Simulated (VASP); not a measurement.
Input of a VASP 6.6.1 run:

The input INCAR:

```
SYSTEM = SrMg
PREC     = Accurate       ! precision mode
ENCUT    = 520            ! plane-wave cutoff, eV
EDIFF    = 1E-6           ! SCF threshold, eV
ISMEAR   = -1             ! smearing method
SIGMA    = 0.1            ! smearing width, eV
LREAL    = .False.        ! projectors in reciprocal space
LASPH    = .True.         ! aspherical terms in the spheres
NELM     = 60             ! most SCF steps
ALGO     = Normal         ! electronic algorithm
ISIF     = 2              ! what is computed and relaxed
LWAVE    = .False.        ! write WAVECAR
LCHARG   = .False.        ! write CHGCAR
GGA      = PS             ! functional
NBANDS   = 20             ! bands
```

The input KPOINTS:

```
regular mesh
0
Gamma
  6 4 4
  0 0 0
```

The input POSCAR:

```
SrMg
1.0
    4.1488880000      0.0000000000      0.0000000000
    0.0000000000      6.0917120000      0.0000000000
    0.0000000000      0.0000000000      6.0651730000
Sr Mg
2 2
Direct
    0.0000000000      0.0000000000      0.9042259998
    0.5000000000      0.5000000000      0.0957740002
    0.5000000000      0.0000000000      0.4143059992
    0.0000000000      0.5000000000      0.5856940008
```

Potentials or basis: VASP PAW PBE potentials, release 64 (Sr_sv, Mg).

Run with:

```console
$ cat potpaw_PBE.64/Sr_sv/POTCAR potpaw_PBE.64/Mg/POTCAR > POTCAR
$ mpirun -np 1 vasp_std > vasp.out
```

**Question.** Predict the band gap on the k mesh.

**Answer.** Zero (band 12 reaches 1.68 eV, above the bottom of band 13 at 1.50 eV).

**Question.** What does it give for the pressure?

**Answer.** -0.8 GPa.

Stress tensor (GPa, compression positive):
```
-0.72  0.00  0.00
 0.00 -0.67  0.00
 0.00  0.00 -1.00
```

Caveat: the PAW data sets were made with another functional, which shifts forces and pressure a little.

Time and hardware: the PBEsol single point behind this (4 atoms in its input) took 59 s of wall time on one MPI rank of Intel Xeon Platinum 8559C (Emerald Rapids). The host was shared with other jobs.
